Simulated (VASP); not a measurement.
# CaMg (Pmma) in VASP: single point with PBEsol

Aim: the single point of CaMg with PBEsol.

Program: VASP 6.6.1. These are calculated values, not measurements. Logs are shortened: lines on timing, memory, paths and dates and some standing lists are left out, and cuts for length are marked.

### 1 The cell of the first run

Symmetry: Pmma, No. 51, orthorhombic system. The conventional cell has a = 5.663 Å, b = 3.890 Å, c = 5.684 Å, α = 90.00°, β = 90.00°, γ = 90.00°. Ca (site symmetry mm2) has 8 Mg at 3.43 to 3.46 Å and 6 Ca at 3.89 to 4.05 Å within 4.5 Å. Mg (site symmetry mm2) has 8 Ca at 3.43 to 3.46 Å and 6 Mg at 3.89 to 4.07 Å within 4.5 Å.

### 2 Single point, PBEsol

INCAR reads:

```
PREC = Accurate
ENCUT = 520
EDIFF = 1E-6
ISMEAR = 0
SIGMA = 0.05
LREAL = False
LASPH = True
NELM = 80
ALGO = Fast
ISIF = 2
LWAVE = False
LCHARG = False
GGA = PS
NBANDS = 20
```

KPOINTS reads:

```
Automatic mesh
0
Gamma
  6 10 6
```

POSCAR reads:

```
CaMg
1.0
    5.6625777400      0.0000000000      0.0000000000
    0.0000000000      3.8897127400      0.0000000000
    0.0000000000      0.0000000000      5.6842025300
Ca Mg
2 2
Direct
    0.7500000000      0.5000000000      0.7454303100
    0.2500000000      0.5000000000      0.2545696900
    0.7500000000      0.0000000000      0.2422884500
    0.2500000000      0.0000000000      0.7577115500
```

Potentials or basis: VASP PAW PBE potentials, release 64 (Ca_sv, Mg).

The run is started by

```
cat potpaw_PBE.64/Ca_sv/POTCAR potpaw_PBE.64/Mg/POTCAR > POTCAR
mpirun -np 1 vasp_std > vasp.out
```

OUTCAR:

```text
PREC = Accurate
   ENCUT = 520
   EDIFF = 1E-6
   ISMEAR = 0
   LREAL = False
   LASPH = True
   NELM = 80
   ISIF = 2
   GGA = PS

 ion  position               nearest neighbor table
   1  0.750  0.500  0.745-
   2  0.250  0.500  0.255-
   3  0.750  0.000  0.242-
   4  0.250  0.000  0.758-

  LATTYP: Found a simple orthorhombic cell.
 ALAT       =     3.8897127400
 B/A-ratio  =     1.4557830150
 C/A-ratio  =     1.4613424975

  Lattice vectors:

 A1 = (   0.0000000000,  -3.8897127400,   0.0000000000)
 A2 = (   5.6625777400,   0.0000000000,   0.0000000000)
 A3 = (   0.0000000000,   0.0000000000,   5.6842025300)

Analysis of symmetry for initial positions (statically):
=====================================================================
 Subroutine PRICEL returns:
 Original cell was already a primitive cell.

 Routine SETGRP: Setting up the symmetry group for a
 simple orthorhombic supercell.

 Subroutine GETGRP returns: Found  8 space group operations
 (whereof  4 operations were pure point group operations)
 out of a pool of  8 trial point group operations.

The static configuration has the point symmetry C_2h.
 The point group associated with its full space group is D_2h.

Analysis of symmetry for dynamics (positions and initial velocities):
=====================================================================
 Subroutine PRICEL returns:
 Original cell was already a primitive cell.

 Routine SETGRP: Setting up the symmetry group for a
 simple orthorhombic supercell.

 Subroutine GETGRP returns: Found  8 space group operations
 (whereof  4 operations were pure point group operations)
 out of a pool of  8 trial point group operations.

The dynamic configuration has the point symmetry C_2h.
 The point group associated with its full space group is D_2h.

 Subroutine INISYM returns: Found  8 space group operations
 (whereof  4 operations are pure point group operations),
 and found     1 'primitive' translations

----------------------------------------------------------------------------------------

                                     Primitive cell

  volume of cell :     125.1991

  direct lattice vectors                    reciprocal lattice vectors
     5.662577740  0.000000000  0.000000000     0.176598017  0.000000000  0.000000000
     0.000000000  3.889712740  0.000000000     0.000000000  0.257088394  0.000000000
     0.000000000  0.000000000  5.684202530     0.000000000  0.000000000  0.175926173

  length of vectors
     5.662577740  3.889712740  5.684202530     0.176598017  0.257088394  0.175926173

  position of ions in fractional coordinates (direct lattice)
     0.750000000  0.500000000  0.745430310
     0.250000000  0.500000000  0.254569690
     0.750000000  0.000000000  0.242288450
     0.250000000  0.000000000  0.757711550

  ion indices of the primitive-cell ions
   primitive index   ion index
                 1           1
                 2           2
                 3           3
                 4           4

----------------------------------------------------------------------------------------

 KPOINTS: Automatic mesh

Automatic generation of k-mesh.
 Grid dimensions read from file:
 generate k-points for:    6   10    6

 Generating k-lattice:

  Cartesian coordinates                     Fractional coordinates (reciprocal lattice)
     0.029433003  0.000000000  0.000000000     0.166666667  0.000000000  0.000000000
     0.000000000  0.025708839  0.000000000     0.000000000  0.100000000  0.000000000
     0.000000000  0.000000000  0.029321029     0.000000000  0.000000000  0.166666667

  Length of vectors
     0.029433003  0.025708839  0.029321029

  Shift w.r.t. Gamma in fractional coordinates (k-lattice)
     0.000000000  0.000000000  0.000000000

 Subroutine IBZKPT returns following result:
 ===========================================

 Found     96 irreducible k-points:

 Following reciprocal coordinates:
            Coordinates               Weight
  0.000000  0.000000  0.000000      1.000000
  0.166667  0.000000  0.000000      2.000000
  0.333333  0.000000  0.000000      2.000000
  0.500000  0.000000  0.000000      1.000000
  0.000000  0.100000  0.000000      2.000000
  0.166667  0.100000  0.000000      4.000000
[... 16 lines left out ...]
  0.333333  0.500000  0.000000      2.000000
  0.500000  0.500000  0.000000      1.000000
 [... further k-points ...]
   k-points           NKPTS =     96   k-points in BZ     NKDIM =     96   number of bands    NBANDS=     20
   number of dos      NEDOS =    301   number of ions     NIONS =      4
   total plane-waves  NPLWV =  52920
   dimension x,y,z NGX =    42 NGY =   30 NGZ =   42
   dimension x,y,z NGXF=    84 NGYF=   60 NGZF=   84
   ions per type =               2   2
   NGX,Y,Z   is equivalent  to a cutoff of  12.33, 12.82, 12.28 a.u.
   NGXF,Y,Z  is equivalent  to a cutoff of  24.66, 25.64, 24.57 a.u.
 SYSTEM =  unknown system
   PREC   = accura    normal or accurate (medium, high low for compatibility)
   ISTART =      0    job   : 0-new  1-cont  2-samecut
   ICHARG =      2    charge: 1-file 2-atom 10-const
   ISPIN  =      1    spin polarized calculation?
   LNONCOLLINEAR =      F non collinear calculations
   LSORBIT =      F    spin-orbit coupling
   LASPH  =      T    aspherical Exc in radial PAW
   ENCUT  =  520.0 eV  38.22 Ry    6.18 a.u.  10.53  7.23 10.57*2*pi/ulx,y,z
   NELM   =     80;   NELMIN=  2; NELMDL= -5     # of ELM steps
   EDIFF  = 0.1E-05   stopping-criterion for ELM
   LREAL  =      F    real-space projection
   EDIFFG = 0.1E-04   stopping-criterion for IOM
   NSW    =      0    number of steps for IOM
   IBRION =     -1    ionic relax: 0-MD 1-quasi-New 2-CG
   NFREE  =      0    steps in history (QN), initial steepest desc. (CG)
   ISIF   =      2    stress and relaxation
   ISYM   =      2    0-nonsym 1-usesym 2-fastsym
   POTIM  = 0.5000    time-step for ionic-motion
   TEBEG  =    0.0;   TEEND  =   0.0 temperature during run
   PSTRESS=    0.0 pullay stress
   NELECT =      24.0000    total number of electrons
   NUPDOWN=      -1.0000    fix difference up-down
   EMIN   =  10.00;   EMAX   =-10.00  energy-range for DOS
   EFERMI =   0.00;   METHOD = LEGACY
   ISMEAR =     0;   SIGMA  =   0.05  broadening in eV -4-tet -1-fermi 0-gaus
   EFERMI_NEDOS =   21; number of points for ismear=-14 and -15
   IALGO  =     68    algorithm
   IMIX   =      4    mixing-type and parameters
     AMIX     =   0.40;   BMIX     =  1.00
     AMIX_MAG =   1.60;   BMIX_MAG =  1.00
  volume/ion in A,a.u.               =      31.30       211.22
  Fermi-wavevector in a.u.,A,eV,Ry     =   0.943941  1.783790 12.123125  0.891025
  Thomas-Fermi vector in A             =   2.071697
   LORBIT       =      0    0 simple, 1 ext, 2 COOP (PROOUT), +10 PAW based schemes
   GGA     = PS    functional components
   LHFCALC =     F    Hartree Fock is set to
   AEXX    =    0.0000 exact exchange contribution
   IVDW    =     0    specifies the selected vdW correction
   LEPSILON=     F    determine dielectric tensor
   LRPA    =     F    only Hartree local field effects (RPA)
 non-spin polarized calculation
 RMM-DIIS sequential band-by-band and
 Gauss-broadening in eV      SIGMA  =   0.05
  energy-cutoff  :      520.00
  volume of cell :      125.20
 maximum number of plane-waves:      3392
   NGX = 21   NGY = 15   NGZ = 21

 number of electron      24.0000001 magnetization

 Free energy of the ion-electron system (eV)
  ---------------------------------------------------
  ext. energy  EPLUGINS =         0.00000000
  ---------------------------------------------------
  free energy    TOTEN  =        -8.05150227 eV

  energy without entropy =       -8.04698842  energy(sigma->0) =       -8.04924535

 E-fermi :   2.0505     XC(G=0):  -8.2225

 val. band max:        2.0455625246   @ k =   0.0000   0.2000   0.3333
 cond. band min:       2.0504700515   @ k =   0.3333   0.5000   0.5000
 fundamental gap:      0.0049075269
 Fermi energy:         2.0504566221

 k-point     1 :       0.0000    0.0000    0.0000
  band No.  band energies     occupation
      1     -39.2423      2.00000
      2     -39.2354      2.00000
      3     -20.3558      2.00000
      4     -20.3554      2.00000
      5     -20.3004      2.00000
      6     -20.2997      2.00000
[... 12 lines left out ...]
     19       5.9399      0.00000
     20       5.9433      0.00000

 k-point     2 :       0.1667    0.0000    0.0000
  band No.  band energies     occupation
      1     -39.2419      2.00000
      2     -39.2359      2.00000
      3     -20.3525      2.00000
      4     -20.3517      2.00000
      5     -20.3044      2.00000
      6     -20.3034      2.00000
[... 12 lines left out ...]
     19       5.5911      0.00000
     20       5.9152      0.00000

 k-point     3 :       0.3333    0.0000    0.0000
  band No.  band energies     occupation
      1     -39.2406      2.00000
      2     -39.2371      2.00000
      3     -20.3434      2.00000
      4     -20.3418      2.00000
      5     -20.3152      2.00000
      6     -20.3134      2.00000
[... 12 lines left out ...]
     19       5.2767      0.00000
     20       5.7139      0.00000

 k-point     4 :       0.5000    0.0000    0.0000
  band No.  band energies     occupation
      1     -39.2389      2.00000
      2     -39.2389      2.00000
      3     -20.3319      2.00000
      4     -20.3319      2.00000
      5     -20.3254      2.00000
      6     -20.3254      2.00000
[... 12 lines left out ...]
     19       5.4891      0.00000
     20       5.4892      0.00000

 k-point     5 :       0.0000    0.1000    0.0000
  band No.  band energies     occupation
      1     -39.2418      2.00000
      2     -39.2349      2.00000
      3     -20.3548      2.00000
      4     -20.3544      2.00000
      5     -20.3028      2.00000
      6     -20.2997      2.00000
[... 12 lines left out ...]
     19       5.4029      0.00000
     20       5.8549      0.00000
[... 353 lines left out ...]
      6     -20.3455      2.00000
[... 12 lines left out ...]
     19       4.7971      0.00000
     20       4.8042      0.00000

 k-point    22 :       0.1667    0.5000    0.0000
  band No.  band energies     occupation
      1     -39.2366      2.00000
      2     -39.2307      2.00000
      3     -20.3791      2.00000
      4     -20.3655      2.00000
      5     -20.3426      2.00000
      6     -20.3419      2.00000
[... 12 lines left out ...]
     19       4.6218      0.00000
     20       4.8271      0.00000

 k-point    23 :       0.3333    0.5000    0.0000
  band No.  band energies     occupation
      1     -39.2354      2.00000
      2     -39.2320      2.00000
      3     -20.3761      2.00000
      4     -20.3682      2.00000
      5     -20.3337      2.00000
      6     -20.3324      2.00000
[... 12 lines left out ...]
     19       4.4474      0.00000
     20       5.1297      0.00000

 k-point    24 :       0.5000    0.5000    0.0000
  band No.  band energies     occupation
      1     -39.2337      2.00000
      2     -39.2337      2.00000
      3     -20.3721      2.00000
      4     -20.3721      2.00000
      5     -20.3227      2.00000
      6     -20.3227      2.00000
[... 12 lines left out ...]
     19       4.4024      0.00000
     20       4.4024      0.00000

 [... further k-points ...]
[... 5 lines left out ...]
  --------------------------------------------------------------------------------------
  -------------------------------------------------------------------------------------
  Total       -0.7316711     -0.3446195     -0.8763485      0.0000000      0.0000000     -0.0000000
  in kB       -9.3632195     -4.4101070    -11.2146621      0.0000000      0.0000000     -0.0000000
  external PRESSURE =      -8.3293296 kB  Pullay stress =       0.0000000 kB

 VOLUME and BASIS-vectors are now :
 -----------------------------------------------------------------------------
  energy-cutoff  :      520.00
  volume of cell :      125.20
      direct lattice vectors                 reciprocal lattice vectors
     5.662577740  0.000000000  0.000000000     0.176598017  0.000000000  0.000000000
     0.000000000  3.889712740  0.000000000     0.000000000  0.257088394  0.000000000
     0.000000000  0.000000000  5.684202530     0.000000000  0.000000000  0.175926173

 POSITION                                       TOTAL-FORCE (eV/Angst)
 -----------------------------------------------------------------------------------
      4.24693      1.94486      4.23718         0.000000     -0.000000     -0.005697
      1.41564      1.94486      1.44703         0.000000      0.000000      0.005697
      4.24693      0.00000      1.37722         0.000000     -0.000000      0.018172
      1.41564      0.00000      4.30699        -0.000000     -0.000000     -0.018172
 -----------------------------------------------------------------------------------
    total drift:                                0.000000      0.000000      0.000000

  FREE ENERGIE OF THE ION-ELECTRON SYSTEM (eV)
  ---------------------------------------------------
  free  energy   TOTEN  =        -8.0515022738 eV

  energy  without entropy=       -8.0469884213  energy(sigma->0) =       -8.04924535
```

Run time: 2.8 min. Hardware: 1 thread of Intel Xeon Platinum 8488C (Sapphire Rapids), shared host; peak memory 0.38 GiB.

Results:

```yaml
Free_energy: -8.0515 eV
Pressure: -0.8 GPa
Largest_force: 0.018 eV/Å
Band_gap_on_the_k_mesh: zero (bands 12 and 13 overlap by 0.64 eV)
```

Forces in eV/Å, atoms in the order of the input:
```
Ca   0.000  0.000 -0.006
Ca   0.000  0.000  0.006
Mg   0.000  0.000  0.018
Mg   0.000  0.000 -0.018
```

Caveat: the PAW data sets were made with another functional, which shifts forces and pressure a little.
